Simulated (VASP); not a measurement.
Input of a VASP 6.6.1 run:

File INCAR:

```
PREC = Accurate
ENCUT = 520
EDIFF = 1E-6
ISMEAR = 0
SIGMA = 0.1
LREAL = Auto
LASPH = T
NELM = 100
ALGO = Fast
ISIF = 2
LWAVE = F
LCHARG = T
GGA = PS
LELF = T
LVHAR = T
NBANDS = 72
```

File KPOINTS:

```
Automatic mesh
0
Gamma
  5 5 5
```

File POSCAR:

```
Ta8C6N
1.0
   -4.4398331133     -4.4398331133      0.0000000000
    0.0000000000     -4.4398331133      4.4398331133
   -4.4398331133      0.0000000000      4.4398331133
Ta N C
8 1 6
Direct
    0.4988243800      0.5338865087     -0.0338864088
    0.0029020235      0.5049069284     -0.0049068286
    0.5070735639     -0.0040030784     -0.0040030784
   -0.0084225013      0.0036612863      0.0036612863
    0.4989000585      0.4963387010      0.4963387010
   -0.0009325801      0.5040030656      0.5040030656
    0.4988243800     -0.0338864088      0.5338865087
    0.0029020235     -0.0049068286      0.5049069284
    0.5856482516      0.2500000499      0.2500000499
    0.7524819998      0.7436521634      0.2513255502
    0.2474597517      0.7563477983      0.2486744370
    0.7524819998      0.2513255502      0.7436521634
    0.2474597517      0.2486744370      0.7563477983
    0.7655769740      0.7500000372      0.7500000372
    0.2321535458      0.7500000372      0.7500000372
```

Potentials or basis: VASP PAW PBE potentials, release 64 (Ta_pv, N, C).

The run is started by

```sh
$ cat potpaw_PBE.64/Ta_pv/POTCAR potpaw_PBE.64/N/POTCAR potpaw_PBE.64/C/POTCAR > POTCAR
$ mpirun -np 1 vasp_std > vasp.out
```

Task: What does it give for the largest force?

Result: 3.333 eV/Å.

Task: Predict the pressure.

Result: 5.7 GPa.

Task: What does it give for the band gap on the k mesh?

Result: None (metal or under the smearing width).

Stress tensor (GPa, compression positive):
```
11.10 -6.53  0.00
-6.53 11.10  0.00
 0.00  0.00 -5.17
```

Caveat: the PAW data sets were made with another functional, which shifts forces and pressure a little. The run has no spin-orbit coupling, so splittings on Ta are missing.

The PBEsol single point behind this (15 atoms in its input) needed 16 min (wall time) on one MPI rank of Intel Xeon Platinum 8259CL (Skylake/Cascade Lake). The host was shared with other jobs, which can slow a run.
